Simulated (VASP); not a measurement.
# Hf2Zr2SiC3: accuracy against cost in the plane-wave cutoff and number of MPI ranks, part 4 of 4

How sensitive are energy, pressure and forces of Hf2Zr2SiC3 to the plane-wave cutoff and number of MPI ranks? The series runs use LDA, on a cell relaxed with PBE. The cell is invented: it takes the structure of a Materials Project entry for HfZrC2 (space group 123 there), with some of its atoms replaced by other elements, volume scaled by an estimate. It may not be a known or stable phase.

VASP 6.6.1, plane waves and PAW; the level of theory is named at each step.

So far. Step 11 (Plane-wave cutoff: ENCUT = 800): Against the run before the energy moves by -0.46 meV an atom and the pressure by +0.03 GPa, after 15 cycles in 2.5 min.

### Step 13. Number of MPI ranks: 1 ranks

This step: LDA; plane waves and PAW (Hf_pv, Zr_sv, Si, C); invented cell (VASP 6.6.1).

The same run on more MPI ranks shows how well it scales.

Contents of INCAR:

```
SYSTEM = Hf2Zr2SiC3
PREC = Accurate
ENCUT = 520
EDIFF = 1E-06
NELM = 100
ISMEAR = -1
SIGMA = 0.05
LREAL = .FALSE.
ALGO = Normal
GGA = CA
LORBIT = 11
LWAVE = .FALSE.
LCHARG = .FALSE.
ISIF = 2
```

Contents of POSCAR:

```
Hf2Zr2SiC3
1.0
   -2.4477608928      2.4477608928      4.8145953800
    2.4477608928     -2.4477608928      4.8145953800
    2.4477608928      2.4477608928     -4.8145953800
Hf Zr Si C
2 2 1 3
Direct
    0.0000000000      0.5000000000      0.5000000000
    0.5000000000      0.0000000000      0.5000000000
    0.7339239079      0.7339239079      0.0000000000
    0.2660760921      0.2660760921      0.0000000000
    0.0000000000      0.0000000000      0.0000000000
    0.2500000000      0.7500000000      0.5000000000
    0.7500000000      0.2500000000      0.5000000000
    0.5000000000      0.5000000000      0.0000000000
```

Contents of KPOINTS:

```
Automatic mesh
0
Gamma
7 7 7
0 0 0
```

Potentials, in the order of the species: Hf_pv, Zr_sv, Si and C (PBE family, release 64).

Command:

```console
mpirun -np 1 vasp_std
```

The program printed:

```text
[banner, memory and clock lines left out]
running    1 mpi-ranks, on    1 nodes
 distrk:  each k-point on    1 cores,    1 groups
 distr:  one band on    1 cores,    1 groups

 POSCAR found type information on POSCAR HfZrSiC
 POSCAR found :  4 types and       8 ions
 [... a notice as in an earlier step ...]

 LDA part: xc-table for (Slater(with rela. corr.)+CA(PZ))
 , standard interpolation
 POSCAR, INCAR and KPOINTS ok, starting setup
 FFT: planning ... GRIDC
 FFT: planning ... GRID_SOFT
 FFT: planning ... GRID
 WAVECAR not read
 entering main loop
       N       E                     dE             d eps       ncg     rms          rms(c)
[... 5 cycles as in an earlier step ...]
DAV:   6    -0.821221574684E+02    0.96251E+01   -0.77041E+01  3364   0.292E+01    0.489E+01
DAV:   7    -0.815727878593E+02    0.54937E+00   -0.93064E+00  3868   0.115E+01    0.279E+01
DAV:   8    -0.814466744279E+02    0.12611E+00   -0.16957E+00  3840   0.544E+00    0.318E+00
DAV:   9    -0.814130608594E+02    0.33614E-01   -0.31447E-01  3828   0.240E+00    0.302E+00
DAV:  10    -0.814113834251E+02    0.16774E-02   -0.29464E-02  3712   0.955E-01    0.441E-01
DAV:  11    -0.814108308163E+02    0.55261E-03   -0.72224E-03  3680   0.328E-01    0.180E-01
[... 1 cycle as in an earlier step ...]
DAV:  13    -0.814107257402E+02    0.21631E-04   -0.21947E-04  3980   0.724E-02    0.901E-02
DAV:  14    -0.814107233101E+02    0.24301E-05   -0.29871E-05  3760   0.287E-02    0.282E-02
DAV:  15    -0.814107224829E+02    0.82720E-06   -0.69402E-06  3396   0.123E-02
   1 F= -.81410722E+02 E0= -.81405882E+02  d E =-.968005E-02
```

Wall time 5.3 min (1 MPI rank of AMD EPYC 7R43, shared host); peak memory 0.34 GiB.

From OUTCAR (step 13):

```text
   NELECT =      60.0000    total number of electrons

 E-fermi :   7.3681

 k-point     1 :       0.0000    0.0000    0.0000
  band No.  band energies     occupation
    ...
     24       4.8168      2.00000
     25       5.1209      2.00000
     26       5.3885      2.00000
     27       7.3165      1.47500
     28       7.3165      1.47500
     29       8.1050      0.00000
     30       8.1050      0.00000
     31       8.2755      0.00000
     32       8.8404      0.00000
     33       8.8404      0.00000
    ...

  Total       -6.2602746     -6.2602746     -6.2087834      0.0000000      0.0000000      0.0000000
  in kB      -86.9252991    -86.9252991    -86.2103324      0.0000000      0.0000000      0.0000000
  external PRESSURE =     -86.6869769 kB  Pullay stress =       0.0000000 kB

 POSITION                                       TOTAL-FORCE (eV/Angst)
 -----------------------------------------------------------------------------------
      2.44776      0.00000      0.00000        -0.000000     -0.000000      0.000000
      0.00000      2.44776      0.00000        -0.000000     -0.000000      0.000000
      0.00000      0.00000      7.06709        -0.000000     -0.000000     -0.075400
      0.00000      0.00000      2.56210         0.000000      0.000000      0.075400
      0.00000      0.00000      0.00000        -0.000000     -0.000000      0.000000
      2.44776      0.00000      2.40730        -0.000000     -0.000000     -0.000000
      0.00000      2.44776      2.40730        -0.000000     -0.000000     -0.000000
      0.00000      0.00000      4.81460        -0.000000     -0.000000      0.000000
 -----------------------------------------------------------------------------------
    total drift:                                0.000000      0.000000     -0.000000

  FREE ENERGIE OF THE ION-ELECTRON SYSTEM (eV)
  ---------------------------------------------------
  free  energy   TOTEN  =       -81.4107224829 eV

  energy  without entropy=      -81.4010424372  energy(sigma->0) =      -81.40588246

[... 8 parts as in an earlier step ...]

[... 9 further parts left out ...]
```

Numbers from this step:

- free energy (TOTEN): -81.4107 eV
- energy at zero smearing: -81.4059 eV
- Fermi energy: 7.368 eV
- pressure: -8.669 GPa

The series starts at -10.1757 eV an atom and -8.67 GPa, after 15 cycles in 5.3 min.

### Step 14. Number of MPI ranks: 2 ranks

INCAR: that of step 13 with these lines changed.

```diff
@@ -13,2 +13,3 @@
 LCHARG = .FALSE.
+KPAR = 2
 ISIF = 2
```

POSCAR is that of step 13.

KPOINTS is that of step 13.

Command:

```console
mpirun -np 2 vasp_std
```

The program printed:

```text
[banner, memory and clock lines left out]
running    2 mpi-ranks, on    1 nodes
[...]
[... a notice as in an earlier step ...]

 LDA part: xc-table for (Slater(with rela. corr.)+CA(PZ))
 , standard interpolation
 POSCAR, INCAR and KPOINTS ok, starting setup
[...]
entering main loop
       N       E                     dE             d eps       ncg     rms          rms(c)
[... 6 cycles as in an earlier step ...]
DAV:   7    -0.815727878606E+02    0.54937E+00   -0.93064E+00  3868   0.115E+01    0.279E+01
DAV:   8    -0.814466744277E+02    0.12611E+00   -0.16957E+00  3840   0.544E+00    0.318E+00
DAV:   9    -0.814130608587E+02    0.33614E-01   -0.31447E-01  3828   0.240E+00    0.302E+00
DAV:  10    -0.814113834247E+02    0.16774E-02   -0.29464E-02  3712   0.955E-01    0.441E-01
DAV:  11    -0.814108308164E+02    0.55261E-03   -0.72224E-03  3680   0.328E-01    0.180E-01
DAV:  12    -0.814107473706E+02    0.83446E-04   -0.12023E-03  4068   0.152E-01    0.200E-01
DAV:  13    -0.814107257398E+02    0.21631E-04   -0.21947E-04  3980   0.724E-02    0.901E-02
DAV:  14    -0.814107233104E+02    0.24294E-05   -0.29871E-05  3760   0.287E-02    0.282E-02
DAV:  15    -0.814107224826E+02    0.82782E-06   -0.69402E-06  3396   0.123E-02
   1 F= -.81410722E+02 E0= -.81405882E+02  d E =-.968005E-02
```

Wall time 2.7 min (2 MPI ranks); peak memory 0.68 GiB; 5.4 min of CPU time.

OUTCAR, selected parts (step 14):

```text
  Total       -6.2602745     -6.2602745     -6.2087833      0.0000000      0.0000000      0.0000000
  in kB      -86.9252984    -86.9252984    -86.2103320      0.0000000      0.0000000      0.0000000
  external PRESSURE =     -86.6869763 kB  Pullay stress =       0.0000000 kB

 POSITION                                       TOTAL-FORCE (eV/Angst)
 -----------------------------------------------------------------------------------
      2.44776      0.00000      0.00000        -0.000000     -0.000000      0.000000
      0.00000      2.44776      0.00000        -0.000000     -0.000000     -0.000000
      0.00000      0.00000      7.06709        -0.000000     -0.000000     -0.075400
      0.00000      0.00000      2.56210         0.000000      0.000000      0.075400
      0.00000      0.00000      0.00000        -0.000000     -0.000000      0.000000
      2.44776      0.00000      2.40730        -0.000000     -0.000000      0.000000
      0.00000      2.44776      2.40730        -0.000000     -0.000000     -0.000000
      0.00000      0.00000      4.81460        -0.000000     -0.000000      0.000000
 -----------------------------------------------------------------------------------
    total drift:                                0.000000      0.000000     -0.000000

  FREE ENERGIE OF THE ION-ELECTRON SYSTEM (eV)
  ---------------------------------------------------
  free  energy   TOTEN  =       -81.4107224826 eV

  energy  without entropy=      -81.4010424369  energy(sigma->0) =      -81.40588246

[... 2 parts as in an earlier step ...]

[... 1 further part left out ...]
[key lines of the parts left out:]
E-fermi :   7.3681
```

Against the first of the series the energy stays within 0.01 meV an atom and the pressure within 0.01 GPa, after 15 cycles in 2.7 min.

### Step 15. Number of MPI ranks: 4 ranks

INCAR: that of step 14 with these lines changed.

```diff
@@ -13,3 +13,3 @@
 LCHARG = .FALSE.
-KPAR = 2
+KPAR = 4
 ISIF = 2
```

POSCAR is that of step 14.

KPOINTS is that of step 14.

Command:

```console
mpirun -np 4 vasp_std
```

The program printed:

```text
[banner, memory and clock lines left out]
running    4 mpi-ranks, on    1 nodes
[...]
[... a notice as in an earlier step ...]

 LDA part: xc-table for (Slater(with rela. corr.)+CA(PZ))
 , standard interpolation
 POSCAR, INCAR and KPOINTS ok, starting setup
[...]
entering main loop
       N       E                     dE             d eps       ncg     rms          rms(c)
[... 5 cycles as in an earlier step ...]
DAV:   6    -0.821221574685E+02    0.96251E+01   -0.77041E+01  3364   0.292E+01    0.489E+01
DAV:   7    -0.815727878595E+02    0.54937E+00   -0.93064E+00  3868   0.115E+01    0.279E+01
DAV:   8    -0.814466744264E+02    0.12611E+00   -0.16957E+00  3840   0.544E+00    0.318E+00
DAV:   9    -0.814130608591E+02    0.33614E-01   -0.31447E-01  3828   0.240E+00    0.302E+00
[...]
DAV:  13    -0.814107257389E+02    0.21632E-04   -0.21947E-04  3980   0.724E-02    0.901E-02
DAV:  14    -0.814107233093E+02    0.24296E-05   -0.29871E-05  3760   0.287E-02    0.282E-02
DAV:  15    -0.814107224830E+02    0.82636E-06   -0.69402E-06  3396   0.123E-02
   1 F= -.81410722E+02 E0= -.81405882E+02  d E =-.968005E-02
```

Run time: 94 s. Hardware: 4 MPI ranks; peak memory 1.4 GiB; 6.2 min of CPU time.

Parts of OUTCAR (step 15):

```text
  Total       -6.2602745     -6.2602745     -6.2087833      0.0000000      0.0000000      0.0000000
  in kB      -86.9252988    -86.9252988    -86.2103321      0.0000000      0.0000000      0.0000000
  external PRESSURE =     -86.6869765 kB  Pullay stress =       0.0000000 kB

 POSITION                                       TOTAL-FORCE (eV/Angst)
 -----------------------------------------------------------------------------------
      2.44776      0.00000      0.00000        -0.000000     -0.000000     -0.000000
      0.00000      2.44776      0.00000        -0.000000     -0.000000      0.000000
      0.00000      0.00000      7.06709         0.000000      0.000000     -0.075400
      0.00000      0.00000      2.56210         0.000000      0.000000      0.075400
      0.00000      0.00000      0.00000        -0.000000     -0.000000      0.000000
      2.44776      0.00000      2.40730        -0.000000     -0.000000      0.000000
      0.00000      2.44776      2.40730        -0.000000     -0.000000     -0.000000
      0.00000      0.00000      4.81460        -0.000000     -0.000000     -0.000000
 -----------------------------------------------------------------------------------
    total drift:                                0.000000      0.000000     -0.000000

  FREE ENERGIE OF THE ION-ELECTRON SYSTEM (eV)
  ---------------------------------------------------
  free  energy   TOTEN  =       -81.4107224830 eV

[... 3 parts as in an earlier step ...]

[... 1 further part left out ...]
[key lines of the parts left out:]
E-fermi :   7.3681
```

Against the first of the series the energy stays within 0.01 meV an atom and the pressure within 0.01 GPa, after 15 cycles in 94 s.

### Step 16. Number of MPI ranks: 8 ranks

INCAR: that of step 15 with these lines changed.

```diff
@@ -13,3 +13,3 @@
 LCHARG = .FALSE.
-KPAR = 4
+KPAR = 8
 ISIF = 2
```

POSCAR is that of step 15.

KPOINTS is that of step 15.

Command:

```console
mpirun -np 8 vasp_std
```

The program printed:

```text
[... set-up lines as in an earlier step ...]
 entering main loop
       N       E                     dE             d eps       ncg     rms          rms(c)
[... 15 cycles as in an earlier step ...]
   1 F= -.81410722E+02 E0= -.81405882E+02  d E =-.968005E-02
```

It took 53 s on 8 MPI ranks; peak memory 2.8 GiB; 6.9 min of CPU time.

OUTCAR, selected parts (step 16):

```text
[... 6 parts as in an earlier step ...]

[... 1 further part left out ...]
[key lines of the parts left out:]
E-fermi :   7.3681
```

Against the first of the series the energy stays within 0.01 meV an atom and the pressure within 0.01 GPa, after 15 cycles in 53 s.

### Step 17. The number of MPI ranks series as a table

This step: convergence of LDA results with the layout; plane waves and PAW; invented cell (VASP 6.6.1).

Derived from the runs above.

Differences are taken from the run with 1 ranks. Results of the series, by row:

| setting | status | energy less the reference (meV/atom) | pressure (GPa) | largest force difference (meV/Å) | SCF cycles | wall time (s) |
| --- | --- | --- | --- | --- | --- | --- |
| 1 ranks | converged | 0 | -8.669 | 0 | 15 | 317.1 |
| 2 ranks | converged | 0 | -8.669 | 0 | 15 | 162 |
| 4 ranks | converged | 0 | -8.669 | 0 | 15 | 94 |
| 8 ranks | converged | 0 | -8.669 | 0 | 15 | 53 |

### Step 18. Summary of results

```
plane-wave cutoff from which the energy stays within 10 meV/atom of the reference : ENCUT = 240
plane-wave cutoff from which the energy stays within 1 meV/atom of the reference  : ENCUT = 400
plane-wave cutoff from which the pressure stays within 0.2 GPa of the reference   : ENCUT = 460
spread of the pressure over the plane-wave cutoff                                 : 10.5 GPa
spread of the energy over the plane-wave cutoff                                   : 8.79 meV/atom
wall time from fewest to most ranks                                               : 5.3 min to 53 s
```

**Reading.** From ENCUT = 400 on, the energy stays within 1 meV an atom of the reference, at 34 % of its time. The pressure holds within 0.2 GPa from ENCUT = 460 on. These cutoffs are 0.6 to 2 times the default of the data sets, about 400 eV; at the default the run is off by +0.7 meV an atom, -0.76 GPa, 2.0 meV/Å in forces, and at 1.3 times by +0.5 meV an atom, +0.01 GPa, 1.6 meV/Å in forces. Energy differences between like cells converge faster than these totals. On 8 ranks the run uses the cores at 75 % of the efficiency of 1. Differences are taken from the run with ENCUT = 800, which is itself not the exact limit. Going from 1 ranks to 8 ranks shortens the run by a factor of 6.0; on a shared host such times are rough. The runs at ENCUT = 240; ENCUT = 300 are over 30 meV an atom or 2 GPa off and describe the material poorly.

[Lines on the potential files, build, host, timing and source positions are cut from VASP's logs without a mark.]

[Logs are printed without paths, hosts, clocks, repeated set-up lines and the standing remarks that a program may print on its own settings, such as how far it seeks lower states.]

[Hosts, paths, dates, database ids (printed as entryN), source tags and the programs' standing remarks are cut or masked in the printed files.]

[A measured line is paired with the nearest computed mode of its activity, which favours agreement.]

[In band tables of VASP the shares of atoms and orbitals are scaled to a sum of 1 inside the atoms' spheres.]
